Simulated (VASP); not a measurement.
# BiRh (P6_3/mmc) in VASP: single point with r2SCAN

Aim: the single point of BiRh with r2SCAN.

All numbers are computed with VASP 6.6.1; they aren't measurements. Logs are shortened: lines on timing, memory, paths and dates and some standing lists are left out, and cuts for length are marked.

### Step 1. The cell of the first run

It takes space group P6_3/mmc (No. 194, hexagonal). Conventional cell: a = 4.131 Å, b = 4.131 Å, c = 5.690 Å, α = 90.00°, β = 90.00°, γ = 120.00°. Bi (site symmetry -6m2) has 6 Rh at 2.78 Å and 6 Bi at 3.71 Å within 3.8 Å. Within 3.7 Å of Rh (site symmetry -3m) lie 6 Bi at 2.78 Å and 2 Rh at 2.84 Å.

### Step 2. Single point, r2SCAN

POSCAR

```
BiRh
1.0
    4.1305824411     -0.0000002884      0.0000000000
   -2.0652909708      3.5771894706      0.0000000000
    0.0000000000      0.0000000000      5.6898597487
Bi Rh
2 2
Direct
    0.3333333333      0.6666666667      0.2500000000
    0.6666666667      0.3333333333      0.7500000000
    0.0000000000      0.0000000000      0.5000000000
    0.0000000000      0.0000000000      0.0000000000
```

INCAR.step1

```
ALGO     = Normal         # electronic algorithm
EDIFF    = 1E-4           # SCF threshold, eV
ENCUT    = 520            # plane-wave cutoff, eV
GGA      = PE             # functional
ISMEAR   = 0              # smearing method
LASPH    = T              # aspherical terms in the spheres
LCHARG   = F              # write CHGCAR
LREAL    = F              # projectors in reciprocal space
LWAVE    = T              # write WAVECAR
NBANDS   = 38             # bands
NELM     = 100            # most SCF steps
PREC     = Accurate       # precision mode
SIGMA    = 0.1            # smearing width, eV
```

INCAR.step2

```
ALGO     = Normal         # electronic algorithm
EDIFF    = 1E-6           # SCF threshold, eV
ENCUT    = 520            # plane-wave cutoff, eV
ISIF     = 2              # what is computed and relaxed
ISMEAR   = 0              # smearing method
ISTART   = 1            
LASPH    = T              # aspherical terms in the spheres
LCHARG   = F              # write CHGCAR
LMIXTAU  = T            
LREAL    = F              # projectors in reciprocal space
LWAVE    = F              # write WAVECAR
METAGGA  = R2SCAN         # meta-GGA
NBANDS   = 38             # bands
NELM     = 100            # most SCF steps
PREC     = Accurate       # precision mode
SIGMA    = 0.1            # smearing width, eV
```

KPOINTS

```
k-points
0
Gamma
  12 12 8
```

Potentials or basis: VASP PAW PBE potentials, release 64 (Bi_d, Rh_pv).

Started as:

```bash
$ cat potpaw_PBE.64/Bi_d/POTCAR potpaw_PBE.64/Rh_pv/POTCAR > POTCAR
$ cp INCAR.step1 INCAR
$ mpirun -np 1 vasp_std > vasp.out
$ cp INCAR.step2 INCAR
$ mpirun -np 1 vasp_std > vasp.out
```

OUTCAR:

```text
EDIFF = 1E-6
   ENCUT = 520
   ISIF = 2
   ISMEAR = 0
   ISTART = 1
   LASPH = T
   LREAL = F
   METAGGA = R2SCAN
   NELM = 100
   PREC = Accurate

 ion  position               nearest neighbor table
   1  0.333  0.667  0.250-   3 2.78   4 2.78   3 2.78   4 2.78   3 2.78   4 2.78   2 3.71   2 3.71
                             2 3.71   2 3.71   2 3.71   2 3.71
   2  0.667  0.333  0.750-   3 2.78   4 2.78   3 2.78   4 2.78   3 2.78   4 2.78   1 3.71   1 3.71
                             1 3.71   1 3.71   1 3.71   1 3.71
   3  0.000  0.000  0.500-   1 2.78   2 2.78   1 2.78   2 2.78   2 2.78   1 2.78   4 2.84   4 2.84

   4  0.000  0.000  0.000-   1 2.78   2 2.78   1 2.78   2 2.78   2 2.78   1 2.78   3 2.84   3 2.84

  LATTYP: Found a hexagonal cell.
 ALAT       =     4.1305824411
 C/A-ratio  =     1.3774957478

  Lattice vectors:

 A1 = (   4.1305824411,  -0.0000002884,   0.0000000000)
 A2 = (  -2.0652909708,   3.5771894706,   0.0000000000)
 A3 = (   0.0000000000,   0.0000000000,   5.6898597487)

Analysis of symmetry for initial positions (statically):
=====================================================================
 Subroutine PRICEL returns:
 Original cell was already a primitive cell.

 Routine SETGRP: Setting up the symmetry group for a
 hexagonal supercell.

 Subroutine GETGRP returns: Found 24 space group operations
 (whereof 12 operations were pure point group operations)
 out of a pool of 24 trial point group operations.

The static configuration has the point symmetry D_3d.
 The point group associated with its full space group is D_6h.

Analysis of symmetry for dynamics (positions and initial velocities):
=====================================================================
 Subroutine PRICEL returns:
 Original cell was already a primitive cell.

 Routine SETGRP: Setting up the symmetry group for a
 hexagonal supercell.

 Subroutine GETGRP returns: Found 24 space group operations
 (whereof 12 operations were pure point group operations)
 out of a pool of 24 trial point group operations.

The dynamic configuration has the point symmetry D_3d.
 The point group associated with its full space group is D_6h.

 Subroutine INISYM returns: Found 24 space group operations
 (whereof 12 operations are pure point group operations),
 and found     1 'primitive' translations

----------------------------------------------------------------------------------------

                                     Primitive cell

  volume of cell :      84.0727

  direct lattice vectors                    reciprocal lattice vectors
     4.130582441 -0.000000288  0.000000000     0.242096618  0.139774525  0.000000000
    -2.065290971  3.577189471  0.000000000     0.000000020  0.279549084  0.000000000
     0.000000000  0.000000000  5.689859749     0.000000000  0.000000000  0.175751256

  length of vectors
     4.130582441  4.130582441  5.689859749     0.279549084  0.279549084  0.175751256

  position of ions in fractional coordinates (direct lattice)
     0.333333333  0.666666667  0.250000000
     0.666666667  0.333333333  0.750000000
     0.000000000  0.000000000  0.500000000
     0.000000000  0.000000000  0.000000000

  ion indices of the primitive-cell ions
   primitive index   ion index
                 1           1
                 2           2
                 3           3
                 4           4

----------------------------------------------------------------------------------------

 KPOINTS: k-points

Automatic generation of k-mesh.
 Grid dimensions read from file:
 generate k-points for:   12   12    8

 Generating k-lattice:

  Cartesian coordinates                     Fractional coordinates (reciprocal lattice)
     0.020174718  0.011647877  0.000000000     0.083333333  0.000000000  0.000000000
     0.000000002  0.023295757  0.000000000     0.000000000  0.083333333  0.000000000
     0.000000000  0.000000000  0.021968907     0.000000000  0.000000000  0.125000000

  Length of vectors
     0.023295757  0.023295757  0.021968907

  Shift w.r.t. Gamma in fractional coordinates (k-lattice)
     0.000000000  0.000000000  0.000000000

 Subroutine IBZKPT returns following result:
 ===========================================

 Found     95 irreducible k-points:

 Following reciprocal coordinates:
            Coordinates               Weight
  0.000000  0.000000  0.000000      1.000000
  0.083333  0.000000  0.000000      6.000000
  0.166667 -0.000000  0.000000      6.000000
  0.250000 -0.000000  0.000000      6.000000
  0.333333 -0.000000  0.000000      6.000000
  0.416667  0.000000  0.000000      6.000000
[... 16 lines left out ...]
  0.250000 -0.000000  0.125000     12.000000
  0.333333 -0.000000  0.125000     12.000000
 [... further k-points ...]
   k-points           NKPTS =     95   k-points in BZ     NKDIM =     95   number of bands    NBANDS=     38
   number of dos      NEDOS =    301   number of ions     NIONS =      4
   total plane-waves  NPLWV =  43008
   dimension x,y,z NGX =    32 NGY =   32 NGZ =   42
   dimension x,y,z NGXF=    64 NGYF=   64 NGZF=   84
   ions per type =               2   2
   NGX,Y,Z   is equivalent  to a cutoff of  12.88, 12.88, 12.27 a.u.
   NGXF,Y,Z  is equivalent  to a cutoff of  25.76, 25.76, 24.54 a.u.
 SYSTEM =  unknown system
   PREC   = accura    normal or accurate (medium, high low for compatibility)
   ISTART =      1    job   : 0-new  1-cont  2-samecut
   ICHARG =      0    charge: 1-file 2-atom 10-const
   ISPIN  =      1    spin polarized calculation?
   LNONCOLLINEAR =      F non collinear calculations
   LSORBIT =      F    spin-orbit coupling
   LASPH  =      T    aspherical Exc in radial PAW
   ENCUT  =  520.0 eV  38.22 Ry    6.18 a.u.   7.68  7.68 10.58*2*pi/ulx,y,z
   NELM   =    100;   NELMIN=  2; NELMDL=  0     # of ELM steps
   EDIFF  = 0.1E-05   stopping-criterion for ELM
   LREAL  =      F    real-space projection
   EDIFFG = 0.1E-04   stopping-criterion for IOM
   NSW    =      0    number of steps for IOM
   IBRION =     -1    ionic relax: 0-MD 1-quasi-New 2-CG
   NFREE  =      0    steps in history (QN), initial steepest desc. (CG)
   ISIF   =      2    stress and relaxation
   ISYM   =      2    0-nonsym 1-usesym 2-fastsym
   POTIM  = 0.5000    time-step for ionic-motion
   TEBEG  =    0.0;   TEEND  =   0.0 temperature during run
   PSTRESS=    0.0 pullay stress
   NELECT =      60.0000    total number of electrons
   NUPDOWN=      -1.0000    fix difference up-down
   EMIN   =  10.00;   EMAX   =-10.00  energy-range for DOS
   EFERMI =   0.00;   METHOD = LEGACY
   ISMEAR =     0;   SIGMA  =   0.10  broadening in eV -4-tet -1-fermi 0-gaus
   EFERMI_NEDOS =   21; number of points for ismear=-14 and -15
   IALGO  =     38    algorithm
   IMIX   =      4    mixing-type and parameters
     AMIX     =   0.40;   BMIX     =  1.00
     AMIX_MAG =   1.60;   BMIX_MAG =  1.00
  volume/ion in A,a.u.               =      21.02       141.84
  Fermi-wavevector in a.u.,A,eV,Ry     =   1.462987  2.764644 29.120951  2.140330
  Thomas-Fermi vector in A             =   2.579135
   LORBIT       =      0    0 simple, 1 ext, 2 COOP (PROOUT), +10 PAW based schemes
   METAGGA = R2SCAN    functional components
   LHFCALC =     F    Hartree Fock is set to
   AEXX    =    0.0000 exact exchange contribution
   IVDW    =     0    specifies the selected vdW correction
   LEPSILON=     F    determine dielectric tensor
   LRPA    =     F    only Hartree local field effects (RPA)
 non-spin polarized calculation
 Gauss-broadening in eV      SIGMA  =   0.10
  energy-cutoff  :      520.00
  volume of cell :       84.07
 maximum number of plane-waves:      2307
 NGX is ok and might be reduce to    32
   NGX = 15   NGY = 15   NGZ = 21

 number of electron      59.9999992 magnetization

 Free energy of the ion-electron system (eV)
  ---------------------------------------------------
  ext. energy  EPLUGINS =         0.00000000
  ---------------------------------------------------
  free energy    TOTEN  =      -166.01712570 eV

  energy without entropy =     -166.00664442  energy(sigma->0) =     -166.01188506

 E-fermi :   9.5875     XC(G=0): -12.6434

 val. band max:        9.5752943639   @ k =   0.2500   0.2500   0.1250
 cond. band min:       9.6083477759   @ k =   0.2500  -0.0000   0.5000
 fundamental gap:      0.0330534120
 Fermi energy:         9.5875191726

 k-point     1 :       0.0000    0.0000    0.0000
  band No.  band energies     occupation
      1     -38.0076      2.00000
      2     -37.8075      2.00000
      3     -37.8075      2.00000
      4     -37.7818      2.00000
      5     -37.7818      2.00000
      6     -37.7607      2.00000
[... 30 lines left out ...]
     37      16.7031      0.00000
     38      16.7031      0.00000

 k-point     2 :       0.0833    0.0000    0.0000
  band No.  band energies     occupation
      1     -38.0075      2.00000
      2     -37.8078      2.00000
      3     -37.8075      2.00000
      4     -37.7821      2.00000
      5     -37.7819      2.00000
      6     -37.7607      2.00000
[... 30 lines left out ...]
     37      16.6576      0.00000
     38      17.1026      0.00000

 k-point     3 :       0.1667   -0.0000    0.0000
  band No.  band energies     occupation
      1     -38.0073      2.00000
      2     -37.8088      2.00000
      3     -37.8077      2.00000
      4     -37.7827      2.00000
      5     -37.7822      2.00000
      6     -37.7607      2.00000
[... 30 lines left out ...]
     37      17.4225      0.00000
     38      17.4813      0.00000

 k-point     4 :       0.2500   -0.0000    0.0000
  band No.  band energies     occupation
      1     -38.0070      2.00000
      2     -37.8100      2.00000
      3     -37.8079      2.00000
      4     -37.7836      2.00000
      5     -37.7826      2.00000
      6     -37.7608      2.00000
[... 30 lines left out ...]
     37      16.9136      0.00000
     38      17.5664      0.00000
[... 703 lines left out ...]
      4     -37.7837      2.00000
      5     -37.7832      2.00000
      6     -37.7703      2.00000
[... 30 lines left out ...]
     37      17.0121      0.00000
     38      18.0643      0.00000

 k-point    23 :       0.2500   -0.0000    0.1250
  band No.  band energies     occupation
      1     -37.9978      2.00000
      2     -37.8090      2.00000
      3     -37.8069      2.00000
      4     -37.7846      2.00000
      5     -37.7835      2.00000
      6     -37.7703      2.00000
[... 30 lines left out ...]
     37      17.8234      0.00000
     38      17.8519      0.00000

 k-point    24 :       0.3333   -0.0000    0.1250
  band No.  band energies     occupation
      1     -37.9975      2.00000
      2     -37.8103      2.00000
      3     -37.8071      2.00000
      4     -37.7855      2.00000
      5     -37.7839      2.00000
      6     -37.7703      2.00000
[... 30 lines left out ...]
     37      17.5411      0.00000
     38      17.7851      0.00000

 [... further k-points ...]

------------------------ aborting loop because EDIFF is reached ----------------------------------------

  FORCE on cell =-STRESS in cart. coord.  units (eV):
  Direction    XX          YY          ZZ          XY          YZ          ZX
  --------------------------------------------------------------------------------------
  -------------------------------------------------------------------------------------
  Total        0.2402726      0.2402726      0.2481849     -0.0000000      0.0000000      0.0000000
  in kB        4.5788891      4.5788891      4.7296733     -0.0000000      0.0000000      0.0000000
  external PRESSURE =       4.6291505 kB  Pullay stress =       0.0000000 kB

 VOLUME and BASIS-vectors are now :
 -----------------------------------------------------------------------------
  energy-cutoff  :      520.00
  volume of cell :       84.07
      direct lattice vectors                 reciprocal lattice vectors
     4.130582441 -0.000000288  0.000000000     0.242096618  0.139774525  0.000000000
    -2.065290971  3.577189471  0.000000000     0.000000020  0.279549084  0.000000000
     0.000000000  0.000000000  5.689859749     0.000000000  0.000000000  0.175751256

 POSITION                                       TOTAL-FORCE (eV/Angst)
 -----------------------------------------------------------------------------------
      0.00000      2.38479      1.42246        -0.000000     -0.000000      0.000000
      2.06529      1.19240      4.26739         0.000000      0.000000      0.000000
      0.00000      0.00000      2.84493        -0.000000      0.000000      0.000000
      0.00000      0.00000      0.00000        -0.000000      0.000000      0.000000
 -----------------------------------------------------------------------------------
    total drift:                               -0.000000      0.000000      0.000000

  FREE ENERGIE OF THE ION-ELECTRON SYSTEM (eV)
  ---------------------------------------------------
  free  energy   TOTEN  =      -166.0171256951 eV

  energy  without entropy=     -166.0066444186  energy(sigma->0) =     -166.01188506
```

It took 7 min on 1 thread of Intel Xeon Platinum 8488C (Sapphire Rapids), shared host; peak memory 0.38 GiB.

What came out:

```yaml
Free_energy: -166.0171 eV
Pressure: 0.5 GPa
Band_gap_on_the_k_mesh: zero (bands 30 and 31 overlap by 2.55 eV)
```

Caveat: the PAW data sets were made with another functional, which shifts forces and pressure a little; spin-orbit coupling is left out, which moves the levels of the heavy elements.

The gap in the log of VASP goes by the Fermi energy; the results here count the filled bands.